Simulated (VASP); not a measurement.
# Li2BiO3 (Cmmm) in VASP: single point with r2SCAN

Aim: the single point of Li2BiO3 with r2SCAN.

Everything below comes from runs of VASP 6.6.1. Logs are shortened: lines on timing, memory, paths and dates and some standing lists are left out, and cuts for length are marked.

**1. The cell of the first run**

It takes space group Cmmm (No. 65, orthorhombic). Conventional cell: a = 4.387 Å, b = 9.740 Å, c = 3.429 Å, α = 90.00°, β = 90.00°, γ = 90.00°. Within 2.5 Å of Li (site symmetry m2m) lie 5 O at 1.91 to 2.29 Å. Bi (site symmetry mmm) has 6 O at 2.19 to 2.24 Å within 2.9 Å. O (site symmetry m2m) has 3 Li at 1.91 to 2.20 Å and 2 Bi at 2.24 Å within 2.5 Å. Within 2.9 Å of O (site symmetry mmm) lie 2 Bi at 2.19 Å and 4 Li at 2.29 Å.

**2. Single point, r2SCAN**

File POSCAR:

```
Li2BiO3
1.0
    2.1936130600     -4.8700324500      0.0000000000
    2.1936130600      4.8700324500      0.0000000000
    0.0000000000      0.0000000000      3.4287308800
Li Bi O
2 1 3
Direct
    0.6562623100      0.3437376900      0.5000000000
    0.3437376900      0.6562623100      0.5000000000
    0.0000000000      0.0000000000      0.0000000000
    0.1478336800      0.8521663200      0.5000000000
    0.8521663200      0.1478336800      0.5000000000
    0.5000000000      0.5000000000      0.0000000000
```

File INCAR.step1:

```
  PREC = Accurate
  ENCUT = 520
  ISMEAR = 0
  SIGMA = 0.1
  LREAL = False
  LASPH = True
  NELM = 100
  NBANDS = 28
  GGA = PE
  ALGO = Normal
  EDIFF = 1E-4
  LWAVE = True
  LCHARG = False
```

File INCAR.step2:

```
  PREC = Accurate
  ENCUT = 520
  EDIFF = 1E-6
  ISMEAR = 0
  SIGMA = 0.1
  LREAL = False
  LASPH = True
  NELM = 100
  ALGO = Normal
  ISIF = 2
  LWAVE = False
  LCHARG = True
  METAGGA = R2SCAN
  LMIXTAU = True
  LELF = True
  LVHAR = True
  NBANDS = 28
  ISTART = 1
```

File KPOINTS:

```
Automatic mesh
0
Gamma
  4 4 6
```

Potentials or basis: VASP PAW PBE potentials, release 64 (Li_sv, Bi_d, O).

Command:

```sh
$ cat potpaw_PBE.64/Li_sv/POTCAR potpaw_PBE.64/Bi_d/POTCAR potpaw_PBE.64/O/POTCAR > POTCAR
$ cp INCAR.step1 INCAR
$ mpirun -np 1 vasp_std > vasp.out
$ cp INCAR.step2 INCAR
$ mpirun -np 1 vasp_std > vasp.out
```

OUTCAR:

```text
PREC = Accurate
   ENCUT = 520
   EDIFF = 1E-6
   ISMEAR = 0
   LREAL = False
   LASPH = True
   NELM = 100
   ISIF = 2
   METAGGA = R2SCAN
   ISTART = 1

 ion  position               nearest neighbor table
   1  0.656  0.344  0.500-   5 1.91   4 2.20   4 2.20   3 3.17   3 3.17   3 3.17   3 3.17
   2  0.344  0.656  0.500-   4 1.91   5 2.20   5 2.20   3 3.17   3 3.17   3 3.17   3 3.17
   3  0.000  0.000  0.000-   6 2.19   6 2.19   4 2.24   4 2.24   5 2.24   5 2.24   2 3.17   2 3.17
                             1 3.17   1 3.17   1 3.17   2 3.17   2 3.17   1 3.17
   4  0.148  0.852  0.500-   2 1.91   1 2.20   1 2.20   3 2.24   3 2.24
   5  0.852  0.148  0.500-   1 1.91   2 2.20   2 2.20   3 2.24   3 2.24
   6  0.500  0.500  0.000-   3 2.19   3 2.19

  LATTYP: Found a base centered orthorhombic cell.
 ALAT       =     4.3872261200
 B/A-ratio  =     2.2200963966
 C/A-ratio  =     0.7815259087

  Lattice vectors:

 A1 = (   2.1936130600,  -4.8700324500,   0.0000000000)
 A2 = (   2.1936130600,   4.8700324500,   0.0000000000)
 A3 = (   0.0000000000,   0.0000000000,   3.4287308800)

Analysis of symmetry for initial positions (statically):
=====================================================================
 Subroutine PRICEL returns:
 Original cell was already a primitive cell.

 Routine SETGRP: Setting up the symmetry group for a
 base centered orthorhombic supercell.

 Subroutine GETGRP returns: Found  8 space group operations
 (whereof  8 operations were pure point group operations)
 out of a pool of  8 trial point group operations.

The static configuration has the point symmetry D_2h.

Analysis of symmetry for dynamics (positions and initial velocities):
=====================================================================
 Subroutine PRICEL returns:
 Original cell was already a primitive cell.

 Routine SETGRP: Setting up the symmetry group for a
 base centered orthorhombic supercell.

 Subroutine GETGRP returns: Found  8 space group operations
 (whereof  8 operations were pure point group operations)
 out of a pool of  8 trial point group operations.

The dynamic configuration has the point symmetry D_2h.

 Subroutine INISYM returns: Found  8 space group operations
 (whereof  8 operations are pure point group operations),
 and found     1 'primitive' translations

----------------------------------------------------------------------------------------

                                     Primitive cell

  volume of cell :      73.2580

  direct lattice vectors                    reciprocal lattice vectors
     2.193613060 -4.870032450  0.000000000     0.227934456 -0.102668720  0.000000000
     2.193613060  4.870032450  0.000000000     0.227934456  0.102668720  0.000000000
     0.000000000  0.000000000  3.428730880     0.000000000  0.000000000  0.291653103

  length of vectors
     5.341268980  5.341268980  3.428730880     0.249989965  0.249989965  0.291653103

  position of ions in fractional coordinates (direct lattice)
     0.656262310  0.343737690  0.500000000
     0.343737690  0.656262310  0.500000000
     0.000000000  0.000000000  0.000000000
     0.147833680  0.852166320  0.500000000
     0.852166320  0.147833680  0.500000000
     0.500000000  0.500000000  0.000000000

  ion indices of the primitive-cell ions
   primitive index   ion index
                 1           1
                 2           2
                 3           3
                 4           4
                 5           5
                 6           6

----------------------------------------------------------------------------------------

 KPOINTS: Automatic mesh

Automatic generation of k-mesh.
 Grid dimensions read from file:
 generate k-points for:    4    4    6

 Generating k-lattice:

  Cartesian coordinates                     Fractional coordinates (reciprocal lattice)
     0.056983614 -0.025667180  0.000000000     0.250000000  0.000000000  0.000000000
     0.056983614  0.025667180  0.000000000     0.000000000  0.250000000  0.000000000
     0.000000000  0.000000000  0.048608850     0.000000000  0.000000000  0.166666667

  Length of vectors
     0.062497491  0.062497491  0.048608850

  Shift w.r.t. Gamma in fractional coordinates (k-lattice)
     0.000000000  0.000000000  0.000000000

 Subroutine IBZKPT returns following result:
 ===========================================

 Found     28 irreducible k-points:

 Following reciprocal coordinates:
            Coordinates               Weight
  0.000000  0.000000  0.000000      1.000000
  0.250000  0.000000  0.000000      4.000000
  0.500000  0.000000  0.000000      2.000000
  0.250000  0.250000  0.000000      2.000000
  0.500000  0.250000  0.000000      4.000000
 -0.250000  0.250000  0.000000      2.000000
[... 16 lines left out ...]
  0.250000  0.000000  0.500000      4.000000
  0.500000  0.000000  0.500000      2.000000
 [... further k-points ...]
   k-points           NKPTS =     28   k-points in BZ     NKDIM =     28   number of bands    NBANDS=     28
   number of dos      NEDOS =    301   number of ions     NIONS =      6
   total plane-waves  NPLWV =  44800
   dimension x,y,z NGX =    40 NGY =   40 NGZ =   28
   dimension x,y,z NGXF=    80 NGYF=   80 NGZF=   56
   ions per type =               2   1   3
   NGX,Y,Z   is equivalent  to a cutoff of  12.45, 12.45, 13.58 a.u.
   NGXF,Y,Z  is equivalent  to a cutoff of  24.90, 24.90, 27.15 a.u.
 SYSTEM =  unknown system
   PREC   = accura    normal or accurate (medium, high low for compatibility)
   ISTART =      1    job   : 0-new  1-cont  2-samecut
   ICHARG =      0    charge: 1-file 2-atom 10-const
   ISPIN  =      1    spin polarized calculation?
   LNONCOLLINEAR =      F non collinear calculations
   LSORBIT =      F    spin-orbit coupling
   LASPH  =      T    aspherical Exc in radial PAW
   ENCUT  =  520.0 eV  38.22 Ry    6.18 a.u.   9.93  9.93  6.38*2*pi/ulx,y,z
   NELM   =    100;   NELMIN=  2; NELMDL=  0     # of ELM steps
   EDIFF  = 0.1E-05   stopping-criterion for ELM
   LREAL  =      F    real-space projection
   EDIFFG = 0.1E-04   stopping-criterion for IOM
   NSW    =      0    number of steps for IOM
   IBRION =     -1    ionic relax: 0-MD 1-quasi-New 2-CG
   NFREE  =      0    steps in history (QN), initial steepest desc. (CG)
   ISIF   =      2    stress and relaxation
   ISYM   =      2    0-nonsym 1-usesym 2-fastsym
   POTIM  = 0.5000    time-step for ionic-motion
   TEBEG  =    0.0;   TEEND  =   0.0 temperature during run
   PSTRESS=    0.0 pullay stress
   NELECT =      39.0000    total number of electrons
   NUPDOWN=      -1.0000    fix difference up-down
   EMIN   =  10.00;   EMAX   =-10.00  energy-range for DOS
   EFERMI =   0.00;   METHOD = LEGACY
   ISMEAR =     0;   SIGMA  =   0.10  broadening in eV -4-tet -1-fermi 0-gaus
   EFERMI_NEDOS =   21; number of points for ismear=-14 and -15
   IALGO  =     38    algorithm
   IMIX   =      4    mixing-type and parameters
     AMIX     =   0.40;   BMIX     =  1.00
     AMIX_MAG =   1.60;   BMIX_MAG =  1.00
  volume/ion in A,a.u.               =      12.21        82.39
  Fermi-wavevector in a.u.,A,eV,Ry     =   1.326818  2.507322 23.952313  1.760445
  Thomas-Fermi vector in A             =   2.456176
   LORBIT       =      0    0 simple, 1 ext, 2 COOP (PROOUT), +10 PAW based schemes
   METAGGA = R2SCAN    functional components
   LHFCALC =     F    Hartree Fock is set to
   AEXX    =    0.0000 exact exchange contribution
   IVDW    =     0    specifies the selected vdW correction
   LEPSILON=     F    determine dielectric tensor
   LRPA    =     F    only Hartree local field effects (RPA)
 non-spin polarized calculation
 Gauss-broadening in eV      SIGMA  =   0.10
  energy-cutoff  :      520.00
  volume of cell :       73.26
 maximum number of plane-waves:      1996
   NGX = 19   NGY = 19   NGZ = 13

 number of electron      38.9999975 magnetization

 Free energy of the ion-electron system (eV)
  ---------------------------------------------------
  ext. energy  EPLUGINS =         0.00000000
  ---------------------------------------------------
  free energy    TOTEN  =       -90.89232950 eV

  energy without entropy =      -90.88760543  energy(sigma->0) =      -90.88996747

 E-fermi :   4.5824     XC(G=0): -10.5206

 val. band max:        4.5380536824   @ k =   0.5000   0.5000   0.3333
 cond. band min:       4.6423628405   @ k =   0.5000   0.5000   0.5000
 fundamental gap:      0.1043091581
 Fermi energy:         4.5823659510

 k-point     1 :       0.0000    0.0000    0.0000
  band No.  band energies     occupation
      1     -41.6424      2.00000
      2     -41.6231      2.00000
      3     -19.5245      2.00000
      4     -19.0451      2.00000
      5     -18.9869      2.00000
      6     -18.9832      2.00000
[... 20 lines left out ...]
     27      15.8060      0.00000
     28      17.4142      0.00000

 k-point     2 :       0.2500    0.0000    0.0000
  band No.  band energies     occupation
      1     -41.6395      2.00000
      2     -41.6256      2.00000
      3     -19.4090      2.00000
      4     -19.0377      2.00000
      5     -18.9879      2.00000
      6     -18.9869      2.00000
[... 20 lines left out ...]
     27      16.2983      0.00000
     28      16.5766      0.00000

 k-point     3 :       0.5000    0.0000    0.0000
  band No.  band energies     occupation
      1     -41.6343      2.00000
      2     -41.6307      2.00000
      3     -19.2937      2.00000
      4     -19.0232      2.00000
      5     -18.9926      2.00000
      6     -18.9869      2.00000
[... 20 lines left out ...]
     27      15.5014      0.00000
     28      16.0294      0.00000

 k-point     4 :       0.2500    0.2500    0.0000
  band No.  band energies     occupation
      1     -41.6343      2.00000
      2     -41.6307      2.00000
      3     -19.2937      2.00000
      4     -19.0232      2.00000
      5     -18.9926      2.00000
      6     -18.9869      2.00000
[... 578 lines left out ...]
     27      15.5619      0.00000
     28      16.2937      0.00000

 k-point    23 :       0.2500    0.0000    0.5000
  band No.  band energies     occupation
      1     -41.6376      2.00000
      2     -41.6240      2.00000
      3     -19.3992      2.00000
      4     -19.2421      2.00000
      5     -18.9774      2.00000
      6     -18.9672      2.00000
[... 20 lines left out ...]
     27      16.0453      0.00000
     28      16.8047      0.00000

 k-point    24 :       0.5000    0.0000    0.5000
  band No.  band energies     occupation
      1     -41.6324      2.00000
      2     -41.6290      2.00000
      3     -19.4021      2.00000
      4     -19.0928      2.00000
      5     -18.9824      2.00000
      6     -18.9729      2.00000
[... 20 lines left out ...]
     27      16.0880      0.00000
     28      16.8143      0.00000

 [... further k-points ...]
[... 5 lines left out ...]
  --------------------------------------------------------------------------------------
  -------------------------------------------------------------------------------------
  Total        0.0006081     -0.2838674      0.4025401      0.0000000      0.0000000      0.0000000
  in kB        0.0133003     -6.2082732      8.8036841      0.0000000      0.0000000      0.0000000
  external PRESSURE =       0.8695704 kB  Pullay stress =       0.0000000 kB

 VOLUME and BASIS-vectors are now :
 -----------------------------------------------------------------------------
  energy-cutoff  :      520.00
  volume of cell :       73.26
      direct lattice vectors                 reciprocal lattice vectors
     2.193613060 -4.870032450  0.000000000     0.227934456 -0.102668720  0.000000000
     2.193613060  4.870032450  0.000000000     0.227934456  0.102668720  0.000000000
     0.000000000  0.000000000  3.428730880     0.000000000  0.000000000  0.291653103

 POSITION                                       TOTAL-FORCE (eV/Angst)
 -----------------------------------------------------------------------------------
      2.19361     -1.52201      1.71437         0.000000      0.015272      0.000000
      2.19361      1.52201      1.71437         0.000000     -0.015272     -0.000000
      0.00000      0.00000      0.00000         0.000000     -0.000000      0.000000
      2.19361      3.43012      1.71437         0.000000      0.148043     -0.000000
      2.19361     -3.43012      1.71437         0.000000     -0.148043      0.000000
      2.19361      0.00000      0.00000         0.000000      0.000000      0.000000
 -----------------------------------------------------------------------------------
    total drift:                                0.000000     -0.000000     -0.000000

  FREE ENERGIE OF THE ION-ELECTRON SYSTEM (eV)
  ---------------------------------------------------
  free  energy   TOTEN  =       -90.8923295040 eV

  energy  without entropy=      -90.8876054306  energy(sigma->0) =      -90.88996747
```

It took 4.3 min on 1 thread of Intel Xeon 8259CL, shared host; peak memory 0.24 GiB.

Results:

| Quantity | Value |
| --- | --- |
| Free energy | -90.8923 eV |
| Largest force | 0.148 eV/Å |
| Band gap on the k mesh | zero (an odd number of electrons rules out a gap without spin polarisation) |

Forces in eV/Å, atoms in the order of the input:
```
Li   0.000  0.015  0.000
Li   0.000 -0.015  0.000
Bi   0.000  0.000  0.000
O    0.000  0.148  0.000
O    0.000 -0.148  0.000
O    0.000  0.000  0.000
```

Levels at points of the mesh, in eV from the Fermi level:
```
           k point  band 17  band 18  band 19  band 20  band 21  band 22  band 23  band 24
(0.00, 0.00, 0.00)    -2.48    -2.45    -2.42    -2.13     4.43     5.69     7.65     8.03
(0.50, 0.00, 0.00)    -2.89    -2.56    -2.09     0.55     2.67     4.38     7.51     7.83
(0.50, 0.50, 0.00)    -2.78    -2.66    -2.53    -1.05     2.99     6.99     7.93     8.47
(0.00, 0.00, 0.50)    -3.11    -2.77    -2.08    -0.62     5.47     6.13     7.44     8.14
(0.50, 0.00, 0.50)    -2.80    -2.74    -1.92     1.47     3.55     5.24     6.64     6.95
(0.50, 0.50, 0.50)    -2.96    -2.90    -2.49     0.06     6.24     6.63     7.25     8.46
```

Caveat: the k points lie up to 0.39 Å⁻¹ apart, too coarse for converged energies and pressures of a metal; the cutoff is under 1.25 times the usual one of these potentials, so pressure, stress and relaxed cells hold a basis-set (Pulay) error; the PAW data sets were made with another functional, which shifts forces and pressure a little; spin-orbit coupling is left out, which moves the levels of the heavy elements; an odd number of electrons without spin polarisation forces a metal; a magnetic or distorted state may lie lower.
